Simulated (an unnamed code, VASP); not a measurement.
# P4S3 (Pnma): VASP beside the unnamed code, part 2 of 3

Wanted: the spread between two codes on one cell, functional and k mesh. Of the first pair: The structure shown is the start of the unnamed-code relaxation below; VASP solves that cell, so the two are compared at the walk's first step.

VASP 6.6.1 and the unnamed code.

So far: Starting point; the unnamed code: relaxation, PBEsol.

### Step 3. VASP: single point, PBEsol, start cell, pair 1

Level of this step: PBEsol; plane waves and PAW (P, S) (VASP).

The same cell, functional, mesh and smearing now go to VASP, with its own data sets.

Lines of VASP's logs that name or quote its potential files are left out.

Contents of INCAR:

```
SYSTEM = P4S3
PREC = Accurate
ENCUT = 400
EDIFF = 1E-06
NELM = 120
ISMEAR = -1
SIGMA = 0.01
LREAL = .FALSE.
ALGO = Normal
GGA = PS
NBANDS = 96
LORBIT = 11
LWAVE = .FALSE.
LCHARG = .FALSE.
ISIF = 2
LASPH = .TRUE.
GGA_COMPAT = .FALSE.
EFERMI = MIDGAP
KPAR = 4
```

Contents of POSCAR:

```
P4S3
1.0
   11.1108180000      0.0000000000      0.0000000000
    0.0000000000      9.9330260000      0.0000000000
    0.0000000000      0.0000000000      6.8275690000
P S
16 12
Direct
    0.9224082331      0.8627799827      0.7567816231
    0.5775917669      0.1372200173      0.2567816231
    0.0775917669      0.3627799827      0.2432184501
    0.4224082331      0.6372200173      0.7432184501
    0.6913002940      0.2500000000      0.8450834038
    0.8086997060      0.7500000000      0.3450834038
    0.3086997060      0.7500000000      0.1549166694
    0.1913002940      0.2500000000      0.6549166694
    0.4372498046      0.2500000000      0.0897555923
    0.0627501954      0.7500000000      0.5897555924
    0.5627501954      0.7500000000      0.9102444808
    0.9372498046      0.2500000000      0.4102444808
    0.0775917669      0.1372200173      0.2432184501
    0.4224082331      0.8627799827      0.7432184501
    0.5775917669      0.3627799827      0.2567816231
    0.9224082331      0.6372200173      0.7567816231
    0.2941107261      0.9116503873      0.9564055669
    0.2058892739      0.4116503873      0.4564055669
    0.7058892739      0.0883496127      0.0435945063
    0.7941107261      0.9116503873      0.5435945063
    0.2058892739      0.0883496127      0.4564055669
    0.2941107261      0.5883496127      0.9564055669
    0.7941107261      0.5883496127      0.5435945063
    0.7058892739      0.4116503873      0.0435945063
    0.0039041455      0.2500000000      0.6972006801
    0.4960958545      0.7500000000      0.1972006801
    0.9960958545      0.7500000000      0.3027993931
    0.5039041455      0.2500000000      0.8027993931
```

Contents of KPOINTS:

```
Automatic mesh
0
Gamma
3 3 4
0 0 0
```

The projector-augmented-wave data sets are P and S (PBE family, release 64).

Launch:

```console
mpirun -np 4 vasp_std
```

Numbers of over 12 decimals in the logs are rounded to 6 here.

Output:

```text
[banner, memory and clock lines left out]
running    4 mpi-ranks, on    1 nodes
 distrk:  each k-point on    1 cores,    4 groups
 distr:  one band on    1 cores,    1 groups

 POSCAR found type information on POSCAR P S
 POSCAR found :  2 types and      28 ions
|                                                                             |
|               ----> ADVICE to this user running VASP <----                  |
|                                                                             |
|     You have a (more or less) 'large supercell' and for larger cells it     |
|     might be more efficient to use real-space projection operators.         |
|     Therefore, try LREAL= Auto in the INCAR file.                           |
|     Mind: For very accurate calculation, you might also keep the            |
|     reciprocal projection scheme (i.e. LREAL=.FALSE.).                      |
|                                                                             |

|                                                                             |
|               ----> ADVICE to this user running VASP <----                  |
|                                                                             |
|     You enforced a specific xc type in the INCAR file but a different       |
|     [... a line on the potential file left out ...]
|     I HOPE YOU KNOW WHAT YOU ARE DOING!                                     |
|                                                                             |

 LDA part: xc-table for (Slater+PW92), standard interpolation
 POSCAR, INCAR and KPOINTS ok, starting setup
 FFT: planning ... GRIDC
 FFT: planning ... GRID_SOFT
 FFT: planning ... GRID
 WAVECAR not read
 entering main loop
       N       E                     dE             d eps       ncg     rms          rms(c)
DAV:   1     0.746387432550E+03    0.74639E+03   -0.53479E+04  2304   0.108E+03
DAV:   2    -0.725966269179E+02   -0.81898E+03   -0.79296E+03  2872   0.213E+02
DAV:   3    -0.147558497738E+03   -0.74962E+02   -0.74292E+02  2688   0.698E+01
DAV:   4    -0.150341929334E+03   -0.27834E+01   -0.27712E+01  3320   0.139E+01
DAV:   5    -0.150388410798E+03   -0.46481E-01   -0.46428E-01  2872   0.200E+00    0.410E+01
DAV:   6    -0.148626347804E+03    0.17621E+01   -0.29630E+00  2768   0.416E+00    0.228E+01
DAV:   7    -0.148305525743E+03    0.32082E+00   -0.25397E+00  2888   0.364E+00    0.363E+00
DAV:   8    -0.148274475798E+03    0.31050E-01   -0.38166E-01  2744   0.167E+00    0.150E+00
DAV:   9    -0.148274957264E+03   -0.48147E-03   -0.27282E-02  2848   0.446E-01    0.778E-01
DAV:  10    -0.148274337128E+03    0.62014E-03   -0.93188E-03  2776   0.234E-01    0.226E-01
DAV:  11    -0.148274708236E+03   -0.37111E-03   -0.16268E-03  2864   0.107E-01    0.167E-01
DAV:  12    -0.148274717593E+03   -0.93568E-05   -0.63600E-05  3032   0.192E-02    0.856E-02
DAV:  13    -0.148274781589E+03   -0.63996E-04   -0.89257E-05  2792   0.248E-02    0.412E-02
DAV:  14    -0.148274799279E+03   -0.17691E-04   -0.28542E-05  2744   0.152E-02    0.249E-02
DAV:  15    -0.148274800011E+03   -0.73133E-06   -0.43801E-06  2584   0.520E-03
   1 F= -.14827480E+03 E0= -.14827480E+03  d E =0.000000E+00
```

Parts of OUTCAR (step 3):

```text
ion  position               nearest neighbor table
   1  0.922  0.863  0.757-  20 2.09  10 2.23  16 2.24
   2  0.578  0.137  0.257-  19 2.09   9 2.23  15 2.24
   3  0.078  0.363  0.243-  18 2.09  12 2.23  13 2.24
   4  0.422  0.637  0.743-  22 2.09  11 2.23  14 2.24
   5  0.691  0.250  0.845-  28 2.10  24 2.11  19 2.11
   6  0.809  0.750  0.345-  27 2.10  23 2.11  20 2.11
   7  0.309  0.750  0.155-  26 2.10  22 2.11  17 2.11
   8  0.191  0.250  0.655-  25 2.10  21 2.11  18 2.11
   9  0.437  0.250  0.090-  28 2.09  15 2.23   2 2.23
  10  0.063  0.750  0.590-  27 2.09  16 2.23   1 2.23
  11  0.563  0.750  0.910-  26 2.09  14 2.23   4 2.23
  12  0.937  0.250  0.410-  25 2.09  13 2.23   3 2.23
  13  0.078  0.137  0.243-  21 2.09  12 2.23   3 2.24
  14  0.422  0.863  0.743-  17 2.09  11 2.23   4 2.24
  15  0.578  0.363  0.257-  24 2.09   9 2.23   2 2.24
  16  0.922  0.637  0.757-  23 2.09  10 2.23   1 2.24
  17  0.294  0.912  0.956-  14 2.09   7 2.11
  18  0.206  0.412  0.456-   3 2.09   8 2.11
  19  0.706  0.088  0.044-   2 2.09   5 2.11
  20  0.794  0.912  0.544-   1 2.09   6 2.11
  21  0.206  0.088  0.456-  13 2.09   8 2.11
  22  0.294  0.588  0.956-   4 2.09   7 2.11
  23  0.794  0.588  0.544-  16 2.09   6 2.11
  24  0.706  0.412  0.044-  15 2.09   5 2.11
  25  0.004  0.250  0.697-  12 2.09   8 2.10
  26  0.496  0.750  0.197-  11 2.09   7 2.10
  27  0.996  0.750  0.303-  10 2.09   6 2.10
  28  0.504  0.250  0.803-   9 2.09   5 2.10

  LATTYP: Found a simple orthorhombic cell.
 ALAT       =     6.8275690000
 B/A-ratio  =     1.4548408079
 C/A-ratio  =     1.6273461315

 Subroutine GETGRP returns: Found  8 space group operations
 (whereof  2 operations were pure point group operations)

The static configuration has the point symmetry S_2 .
 The point group associated with its full space group is D_2h.

 Found     12 irreducible k-points:

   k-points           NKPTS =     12   k-points in BZ     NKDIM =     12   number of bands    NBANDS=     96

   dimension x,y,z NGX =    72 NGY =   70 NGZ =   48
   dimension x,y,z NGXF=   144 NGYF=  140 NGZF=   96

   ENCUT  =  400.0 eV  29.40 Ry    5.42 a.u.  18.12 16.20 11.13*2*pi/ulx,y,z

   NELECT =     152.0000    total number of electrons

 k-points in reciprocal lattice and weights: Automatic mesh
   0.00000000  0.00000000  0.00000000       0.028
   0.33333333  0.00000000  0.00000000       0.056
   0.00000000  0.33333333  0.00000000       0.056
   0.33333333  0.33333333  0.00000000       0.111
   0.00000000  0.00000000  0.25000000       0.056
   0.33333333  0.00000000  0.25000000       0.111
   0.00000000  0.33333333  0.25000000       0.111
   0.33333333  0.33333333  0.25000000       0.222
   0.00000000  0.00000000  0.50000000       0.028
   0.33333333  0.00000000  0.50000000       0.056
   0.00000000  0.33333333  0.50000000       0.056
   0.33333333  0.33333333  0.50000000       0.111

 average (electrostatic) potential at core
       1 -86.2724       2 -86.2724       3 -86.2724       4 -86.2724       5 -86.9493
       6 -86.9493       7 -86.9493       8 -86.9493       9 -86.2826      10 -86.2826
      11 -86.2826      12 -86.2826      13 -86.2724      14 -86.2724      15 -86.2724
      16 -86.2724      17 -89.5954      18 -89.5954      19 -89.5954      20 -89.5954
      21 -89.5954      22 -89.5954      23 -89.5954      24 -89.5954      25 -89.6024
      26 -89.6024      27 -89.6024      28 -89.6024

 E-fermi :   2.6793

 k-point     1 :       0.0000    0.0000    0.0000
  band No.  band energies     occupation
    ...
     72       1.1804      2.00000
     73       1.1818      2.00000
     74       1.2128      2.00000
     75       1.2237      2.00000
     76       1.2359      2.00000
     77       4.0918      0.00000
     78       4.3800      0.00000
     79       4.4083      0.00000
     80       4.4433      0.00000
     81       4.7465      0.00000
    ...

 k-point     2 :       0.3333    0.0000    0.0000
  band No.  band energies     occupation
    ...
     72       1.1203      2.00000
     73       1.1246      2.00000
     74       1.1650      2.00000
     75       1.2378      2.00000
     76       1.2406      2.00000
     77       4.1435      0.00000
     78       4.3159      0.00000
     79       4.3886      0.00000
     80       4.4176      0.00000
     81       4.9692      0.00000
    ...

 k-point     3 :       0.0000    0.3333    0.0000
  band No.  band energies     occupation
    ...
     72       1.1584      2.00000
     73       1.2690      2.00000
     74       1.2791      2.00000
     75       1.2821      2.00000
     76       1.3330      2.00000
     77       4.1806      0.00000
     78       4.3287      0.00000
     79       4.4148      0.00000
     80       4.4599      0.00000
     81       4.9157      0.00000
    ...

  Total        0.3781530      0.0887345      0.3622590      0.0000000     -0.0000000      0.0000000
  in kB        0.8040525      0.1886728      0.7702576      0.0000000     -0.0000000      0.0000000
  external PRESSURE =       0.5876610 kB  Pullay stress =       0.0000000 kB

  energy-cutoff  :      400.00
  volume of cell :      753.52
      direct lattice vectors                 reciprocal lattice vectors
    11.110818000  0.000000000  0.000000000     0.090002374  0.000000000  0.000000000
     0.000000000  9.933026000  0.000000000     0.000000000  0.100674256  0.000000000
     0.000000000  0.000000000  6.827569000     0.000000000  0.000000000  0.146465016

 POSITION                                       TOTAL-FORCE (eV/Angst)
 -----------------------------------------------------------------------------------
     10.24871      8.57002      5.16698        -0.034131      0.134081      0.079363
      6.41752      1.36301      1.75319         0.034131     -0.134081      0.079363
      0.86211      3.60350      1.66059         0.034131      0.134081     -0.079363
      4.69330      6.32952      5.07438        -0.034131     -0.134081     -0.079363
      7.68091      2.48326      5.76987         0.105067      0.000000     -0.095812
      8.98532      7.44977      2.35608        -0.105067      0.000000     -0.095812
      3.42991      7.44977      1.05770        -0.105067      0.000000      0.095812
      2.12550      2.48326      4.47149         0.105067      0.000000      0.095812
      4.85820      2.48326      0.61281        -0.195886      0.000000     -0.035509
      0.69721      7.44977      4.02660         0.195886      0.000000     -0.035509
      6.25262      7.44977      6.21476         0.195886      0.000000      0.035509
     10.41361      2.48326      2.80097        -0.195886     -0.000000      0.035509
      0.86211      1.36301      1.66059         0.034131     -0.134081     -0.079363
      4.69330      8.57002      5.07438        -0.034131      0.134081     -0.079363
      6.41752      3.60350      1.75319         0.034131      0.134081      0.079363
     10.24871      6.32952      5.16698        -0.034131     -0.134081      0.079363
      3.26781      9.05545      6.52992        -0.020632      0.036435      0.004655
      2.28760      4.08893      3.11614         0.020632      0.036435      0.004655
      7.84301      0.87758      0.29764         0.020632     -0.036435     -0.004655
      8.82322      9.05545      3.71143        -0.020632      0.036435     -0.004655
      2.28760      0.87758      3.11614         0.020632     -0.036435      0.004655
      3.26781      5.84409      6.52992        -0.020632     -0.036435      0.004655
      8.82322      5.84409      3.71143        -0.020632     -0.036435     -0.004655
      7.84301      4.08893      0.29764         0.020632      0.036435     -0.004655
      0.04338      2.48326      4.76019        -0.053050     -0.000000      0.037204
      5.51203      7.44977      1.34640         0.053050      0.000000      0.037204
     11.06744      7.44977      2.06738         0.053050      0.000000     -0.037204
      5.59879      2.48326      5.48117        -0.053050     -0.000000     -0.037204
 -----------------------------------------------------------------------------------
    total drift:                                0.000000      0.000000     -0.001339

  FREE ENERGIE OF THE ION-ELECTRON SYSTEM (eV)
  ---------------------------------------------------
  free  energy   TOTEN  =      -148.2748000108 eV

  energy  without entropy=     -148.2748000108  energy(sigma->0) =     -148.27480001

 total charge
# of ion       s       p       d       tot
------------------------------------------
    1        1.093   1.354   0.000   2.447
    2        1.093   1.354   0.000   2.447
    3        1.093   1.354   0.000   2.447
    4        1.093   1.354   0.000   2.447
    5        1.073   1.335   0.000   2.408
    6        1.073   1.335   0.000   2.408
    7        1.073   1.335   0.000   2.408
    8        1.073   1.335   0.000   2.408
    9        1.096   1.348   0.000   2.444
   10        1.096   1.348   0.000   2.444
   11        1.096   1.348   0.000   2.444
   12        1.096   1.348   0.000   2.444
   13        1.093   1.354   0.000   2.447
   14        1.093   1.354   0.000   2.447
   15        1.093   1.354   0.000   2.447
   16        1.093   1.354   0.000   2.447
   17        1.359   2.326   0.000   3.684
   18        1.359   2.326   0.000   3.684
   19        1.359   2.326   0.000   3.684
   20        1.359   2.326   0.000   3.684
   21        1.359   2.326   0.000   3.684
   22        1.359   2.326   0.000   3.684
   23        1.359   2.326   0.000   3.684
   24        1.359   2.326   0.000   3.684
   25        1.358   2.328   0.000   3.687
   26        1.358   2.328   0.000   3.687
   27        1.358   2.328   0.000   3.687
   28        1.358   2.328   0.000   3.687
--------------------------------------------------
tot         33.722  49.481   0.000  83.204

[... 3 further parts left out ...]
```

The run ends at a pressure of 0.06 GPa, with forces up to 0.20 eV/Å.

### Step 4. Side by side

Known differences besides the potentials themselves: the cutoff is 420 eV in the unnamed code and 400 eV in VASP; the unnamed code makes its cores anew for this functional, VASP keeps those of its PBE data sets. Total energies have different zeros and are not compared.

Forces on 7 of the 28 atoms, those with the largest forces and the largest differences (eV/Å; atoms numbered as in POSCAR):

```tsv
atom	unnamed code x, y, z	VASP x, y, z
P6	-0.142, 0.000, -0.145	-0.105, 0.000, -0.096
P7	-0.142, 0.000, 0.145	-0.105, 0.000, 0.096
P8	0.142, 0.000, 0.145	0.105, 0.000, 0.096
P9	-0.242, 0.000, -0.013	-0.196, 0.000, -0.036
P10	0.242, 0.000, -0.013	0.196, 0.000, -0.036
P11	0.242, 0.000, 0.013	0.196, 0.000, 0.036
P12	-0.242, 0.000, 0.013	-0.196, 0.000, 0.036
```

The forces differ by 30 meV/Å r.m.s., which is 40.4 % of the r.m.s. force of 0.075 eV/Å (both taken over all components).

### Step 5. The unnamed code: relaxation, PBEsol

This run makes the geometry at which the two programs are then compared. The cell compared in this pair holds 684.78 Å³, against 753.52 Å³ for the pair before.

The structure compared here is the end of the unnamed-code relaxation.

This is the run of step 2 again, met here at its other cell.

[end of part 2 of 3]

[Lines on the potential files, build, host, timing and source positions are cut from VASP's logs without a mark.]

[Logs are printed without paths, hosts, clocks, repeated set-up lines and the standing remarks that a program may print on its own settings, such as how far it seeks lower states.]

[Hosts, paths, dates, database ids (printed as entryN), source tags and the programs' standing remarks are cut or masked in the printed files.]

[VASP runs that did not converge can be left out without a line of their own.]
